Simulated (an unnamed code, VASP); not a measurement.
# TaS2 in two plane-wave programs, part 2 of 2

One calculation is typed for both programs; each brings its own data sets and cutoff. How far apart do they land?  The cell comes out of the VASP series on this material, whose earlier steps may have relaxed, scaled or displaced it; both programs get it as it stands.

VASP 6.6.1 and the unnamed code.

So far: Starting point; the unnamed code: zone-centre phonons, PBEsol; VASP: zone-centre phonons, PBEsol.

## (3) VASP: zone-centre phonons, PBEsol (continued)

Level of this step: PBEsol; plane waves and PAW (Ta_pv, S) (VASP).

Numbers of over 12 decimals in the logs are rounded to 6 here.

Parts of OUTCAR (step 3):

```text
ion  position               nearest neighbor table
   1  0.000  0.000  0.250-   3 2.46   5 2.46   3 2.46   5 2.46   3 2.46   5 2.46
   2  0.000  0.000  0.750-   4 2.46   6 2.46   4 2.46   6 2.46   4 2.46   6 2.46
   3  0.333  0.667  0.123-   1 2.46   1 2.46   1 2.46
   4  0.667  0.333  0.623-   2 2.46   2 2.46   2 2.46
   5  0.333  0.667  0.377-   1 2.46   1 2.46   1 2.46
   6  0.667  0.333  0.877-   2 2.46   2 2.46   2 2.46

  LATTYP: Found a hexagonal cell.
 ALAT       =     3.2957885858
 C/A-ratio  =     3.7182780677

 Subroutine GETGRP returns: Found 24 space group operations
 (whereof 12 operations were pure point group operations)

The static configuration has the point symmetry D_3d.
 The point group associated with its full space group is D_6h.

 Found     32 irreducible k-points:

   k-points           NKPTS =     32   k-points in BZ     NKDIM =     32   number of bands    NBANDS=     29

   dimension x,y,z NGX =    24 NGY =   24 NGZ =   80
   dimension x,y,z NGXF=    48 NGYF=   48 NGZF=  160

   ENCUT  =  400.0 eV  29.40 Ry    5.42 a.u.   5.37  5.37 19.98*2*pi/ulx,y,z

   NELECT =      46.0000    total number of electrons

 k-points in reciprocal lattice and weights: Automatic mesh
   0.00000000  0.00000000  0.00000000       0.003
   0.09090909  0.00000000  0.00000000       0.017
   0.18181818  0.00000000  0.00000000       0.017
   0.27272727  0.00000000  0.00000000       0.017
   0.36363636  0.00000000  0.00000000       0.017
   0.45454545  0.00000000  0.00000000       0.017
   0.09090909  0.09090909  0.00000000       0.017
   0.18181818  0.09090909  0.00000000       0.033
   0.27272727  0.09090909  0.00000000       0.033
[...]
0.27272727  0.27272727  0.33333333       0.033
   0.36363636  0.27272727  0.33333333       0.033

 average (electrostatic) potential at core
       1 -37.8012       2 -37.8012       3 -86.4719       4 -86.4719       5 -86.4719
       6 -86.4719

  Total       -0.0552293     -0.0552293     -0.0417377      0.0000000      0.0000000      0.0000000
  in kB       -0.7675909     -0.7675909     -0.5800814      0.0000000      0.0000000      0.0000000
  external PRESSURE =      -0.7050877 kB  Pullay stress =       0.0000000 kB

  energy-cutoff  :      400.00
  volume of cell :      115.28
[...]
0.00000      0.00000      9.19099         0.000000     -0.000000     -0.000000
     -0.00000      1.90282      1.50498        -0.000000      0.000000     -0.024945
      1.64789      0.95141      7.63230         0.000000     -0.000000     -0.024945
     -0.00000      1.90282      4.62235        -0.000000      0.000000      0.024945
      1.64789      0.95141     10.74968         0.000000     -0.000000      0.024945
 -----------------------------------------------------------------------------------
    total drift:                               -0.000000     -0.000000      0.000000

 Eigenvectors and eigenvalues of the dynamical matrix
 ----------------------------------------------------

   1 f  =   11.745413 THz    73.798608 2PiTHz  391.784815 cm-1    48.575104 meV
             X         Y         Z           dx          dy          dz
      0.000000  0.000000  3.063665    -0.000000    0.000000    0.000000
      0.000000  0.000000  9.190994     0.000000    0.000000   -0.000000
     -0.000000  1.902824  1.504975     0.000000   -0.000000   -0.500000
      1.647894  0.951412  7.632304    -0.000000   -0.000000   -0.500000
     -0.000000  1.902824  4.622354     0.000000   -0.000000    0.500000
      1.647894  0.951412 10.749683    -0.000000   -0.000000    0.500000

   2 f  =   11.639532 THz    73.133338 2PiTHz  388.253002 cm-1    48.137216 meV
             X         Y         Z           dx          dy          dz
      0.000000  0.000000  3.063665    -0.000000    0.000000    0.000000
      0.000000  0.000000  9.190994     0.000000    0.000000   -0.000000
     -0.000000  1.902824  1.504975     0.000000   -0.000000   -0.500000
      1.647894  0.951412  7.632304    -0.000000   -0.000000    0.500000
     -0.000000  1.902824  4.622354     0.000000   -0.000000    0.500000
      1.647894  0.951412 10.749683     0.000000   -0.000000   -0.500000

   3 f  =   11.294040 THz    70.962547 2PiTHz  376.728629 cm-1    46.708376 meV
             X         Y         Z           dx          dy          dz
      0.000000  0.000000  3.063665    -0.000000    0.000000    0.351141
      0.000000  0.000000  9.190994     0.000000    0.000000   -0.351141
     -0.000000  1.902824  1.504975     0.000000   -0.000000   -0.433993
      1.647894  0.951412  7.632304     0.000000   -0.000000    0.433993
     -0.000000  1.902824  4.622354     0.000000   -0.000000   -0.433993
      1.647894  0.951412 10.749683     0.000000    0.000000    0.433993

   4 f  =   10.560658 THz    66.354570 2PiTHz  352.265627 cm-1    43.675352 meV
             X         Y         Z           dx          dy          dz
      0.000000  0.000000  3.063665     0.000000   -0.000000   -0.361873
      0.000000  0.000000  9.190994    -0.000000   -0.000000   -0.361873
     -0.000000  1.902824  1.504975    -0.000000    0.000000    0.429563
      1.647894  0.951412  7.632304    -0.000000   -0.000000    0.429563
     -0.000000  1.902824  4.622354    -0.000000    0.000000    0.429563
      1.647894  0.951412 10.749683    -0.000000   -0.000000    0.429563

   5 f  =    8.734633 THz    54.881319 2PiTHz  291.356000 cm-1    36.123524 meV
             X         Y         Z           dx          dy          dz
      0.000000  0.000000  3.063665     0.361301   -0.000008    0.000000
      0.000000  0.000000  9.190994     0.361301   -0.000008    0.000000
     -0.000000  1.902824  1.504975    -0.429803    0.000010   -0.000000
      1.647894  0.951412  7.632304    -0.429803    0.000010   -0.000000
     -0.000000  1.902824  4.622354    -0.429803    0.000010   -0.000000
      1.647894  0.951412 10.749683    -0.429803    0.000010    0.000000

   6 f  =    8.734633 THz    54.881319 2PiTHz  291.356000 cm-1    36.123524 meV
             X         Y         Z           dx          dy          dz
      0.000000  0.000000  3.063665     0.000008    0.361301   -0.000000
      0.000000  0.000000  9.190994     0.000008    0.361301    0.000000
     -0.000000  1.902824  1.504975    -0.000010   -0.429803    0.000000
      1.647894  0.951412  7.632304    -0.000010   -0.429803   -0.000000
     -0.000000  1.902824  4.622354    -0.000010   -0.429803    0.000000
      1.647894  0.951412 10.749683    -0.000010   -0.429803   -0.000000

   7 f  =    8.590838 THz    53.977829 2PiTHz  286.559518 cm-1    35.528836 meV
             X         Y         Z           dx          dy          dz
      0.000000  0.000000  3.063665     0.358860   -0.000004    0.000000
      0.000000  0.000000  9.190994    -0.358860    0.000004   -0.000000
     -0.000000  1.902824  1.504975    -0.430824    0.000005    0.000000
      1.647894  0.951412  7.632304     0.430824   -0.000005    0.000000
     -0.000000  1.902824  4.622354    -0.430824    0.000005    0.000000
      1.647894  0.951412 10.749683     0.430824   -0.000005   -0.000000

   8 f  =    8.590838 THz    53.977829 2PiTHz  286.559518 cm-1    35.528836 meV
             X         Y         Z           dx          dy          dz
      0.000000  0.000000  3.063665     0.000004    0.358860    0.000000
      0.000000  0.000000  9.190994    -0.000004   -0.358860    0.000000
     -0.000000  1.902824  1.504975    -0.000005   -0.430824    0.000000
      1.647894  0.951412  7.632304     0.000005    0.430824    0.000000
     -0.000000  1.902824  4.622354    -0.000005   -0.430824    0.000000
      1.647894  0.951412 10.749683     0.000005    0.430824    0.000000

   9 f  =    6.826399 THz    42.891532 2PiTHz  227.704172 cm-1    28.231707 meV
             X         Y         Z           dx          dy          dz
      0.000000  0.000000  3.063665    -0.000000    0.000000   -0.000000
      0.000000  0.000000  9.190994    -0.000000    0.000000   -0.000000
     -0.000000  1.902824  1.504975     0.500000   -0.000008    0.000000
      1.647894  0.951412  7.632304    -0.500000    0.000008    0.000000
     -0.000000  1.902824  4.622354    -0.500000    0.000008    0.000000
      1.647894  0.951412 10.749683     0.500000   -0.000008    0.000000

  10 f  =    6.826399 THz    42.891532 2PiTHz  227.704172 cm-1    28.231707 meV
             X         Y         Z           dx          dy          dz
      0.000000  0.000000  3.063665     0.000000   -0.000000   -0.000000
      0.000000  0.000000  9.190994    -0.000000   -0.000000   -0.000000
     -0.000000  1.902824  1.504975     0.000008    0.500000   -0.000000
      1.647894  0.951412  7.632304    -0.000008   -0.500000   -0.000000
     -0.000000  1.902824  4.622354    -0.000008   -0.500000   -0.000000
      1.647894  0.951412 10.749683     0.000008    0.500000    0.000000

  11 f  =    6.736759 THz    42.328305 2PiTHz  224.714093 cm-1    27.860984 meV
             X         Y         Z           dx          dy          dz
      0.000000  0.000000  3.063665    -0.000000    0.000000    0.000000
      0.000000  0.000000  9.190994    -0.000000   -0.000000    0.000000
     -0.000000  1.902824  1.504975     0.500000   -0.000031    0.000000
      1.647894  0.951412  7.632304     0.500000   -0.000031   -0.000000
     -0.000000  1.902824  4.622354    -0.500000    0.000031   -0.000000
      1.647894  0.951412 10.749683    -0.500000    0.000031   -0.000000

  12 f  =    6.736759 THz    42.328305 2PiTHz  224.714093 cm-1    27.860984 meV
             X         Y         Z           dx          dy          dz
      0.000000  0.000000  3.063665    -0.000000   -0.000000    0.000000
      0.000000  0.000000  9.190994    -0.000000   -0.000000    0.000000
     -0.000000  1.902824  1.504975    -0.000031   -0.500000   -0.000000
      1.647894  0.951412  7.632304    -0.000031   -0.500000    0.000000
     -0.000000  1.902824  4.622354     0.000031    0.500000    0.000000
      1.647894  0.951412 10.749683     0.000031    0.500000    0.000000

  13 f  =    0.826110 THz     5.190602 2PiTHz   27.556064 cm-1     3.416515 meV
             X         Y         Z           dx          dy          dz
      0.000000  0.000000  3.063665     0.000000   -0.000000   -0.613759
      0.000000  0.000000  9.190994    -0.000000    0.000000    0.613759
     -0.000000  1.902824  1.504975     0.000000   -0.000000   -0.248294
      1.647894  0.951412  7.632304    -0.000000    0.000000    0.248294
     -0.000000  1.902824  4.622354     0.000000   -0.000000   -0.248294
      1.647894  0.951412 10.749683    -0.000000    0.000000    0.248294
    [... 43 further lines ...]
     -0.000000  1.902824  4.622354    -0.009115   -0.255316    0.000000
      1.647894  0.951412 10.749683    -0.009115   -0.255316    0.000000

 ELASTIC MODULI CONTR FROM IONIC RELAXATION (kBar)
 Direction    XX          YY          ZZ          XY          YZ          ZX
 --------------------------------------------------------------------------------
 XX        -342.4614   -247.1153   -826.7286     -0.0000     -0.0000      0.0000
 YY        -247.1153   -342.4614   -826.7286      0.0000     -0.0000      0.0000
 ZZ        -826.7286   -826.7286  -2318.5456      0.0000     -0.0000      0.0000
 XY          -0.0000      0.0000      0.0000    -47.6730      0.0000     -0.0000
 YZ          -0.0000      0.0000     -0.0000      0.0000   -763.9502      0.0000
 ZX           0.0000      0.0000      0.0000     -0.0000      0.0000   -620.3208
 --------------------------------------------------------------------------------
```

Energies printed during the response cycles are not total energies of the cell. The PAW data sets were made with PBE, which is usual practice but a small mismatch for other functionals.

## (4) Side by side

Known differences besides the PAW data sets themselves: the data sets hold 50 valence electrons in the unnamed code (default PAW (the set named soft_2) files) and 46 in VASP; the cutoff is 420 eV in the unnamed code and 400 eV in VASP; the unnamed code makes its cores anew for this functional, VASP keeps those of its PBE data sets. Total energies have different zeros and are not compared.

The two programs side by side:

```csv
quantity,unnamed code,VASP,difference
mode 4 to 5 (cm⁻¹),19.6,18.2,+1.4
mode 6 (cm⁻¹),27.1,27.6,-0.4
mode 7 to 8 (cm⁻¹),224.4,224.7,-0.14 %
mode 9 to 10 (cm⁻¹),227.1,227.7,-0.27 %
mode 11 to 12 (cm⁻¹),286.0,286.6,-0.19 %
mode 13 to 14 (cm⁻¹),289.4,291.4,-0.67 %
mode 15 (cm⁻¹),350.9,352.3,-0.39 %
mode 16 (cm⁻¹),376.0,376.7,-0.20 %
mode 17 (cm⁻¹),386.6,388.3,-0.43 %
mode 18 (cm⁻¹),391.1,391.8,-0.19 %
```

## (5) What came out

| Quantity | Value |
| --- | --- |
| difference in mode 4 to 5 (zone-centre phonons, PBEsol) | 1.4 cm⁻¹ |
| difference in mode 13 to 14 (zone-centre phonons, PBEsol) | -0.7 % |

In words: The difference in mode 4 to 5 is 1.4 cm⁻¹ (zone-centre phonons, PBEsol). Among the rows given in per cent, the largest difference of the zone-centre phonons, PBEsol pair is in mode 13 to 14, -0.7 %. How closely two codes agree says nothing of how well the functional describes the real material.

Measured cost of the runs behind these results (DFPT phonons, PBEsol, TaS2, 6 atoms, k-mesh 11×11×3), on shared hosts:

| program | cutoff | hardware | wall time |
| --- | --- | --- | --- |
| VASP | 400 eV | 4 MPI ranks of Intel Xeon Platinum 8488C (Sapphire Rapids) | not given |
| unnamed code | 420 eV | 4 threads of Arm Neoverse V1 | 50 s |

[Lines on the potential files, build, host, timing and source positions are cut from VASP's logs without a mark.]

[Logs are printed without paths, hosts, clocks, repeated set-up lines and the standing remarks that a program may print on its own settings, such as how far it seeks lower states.]

[Hosts, paths, dates, database ids (printed as entryN), source tags and the programs' standing remarks are cut or masked in the printed files.]
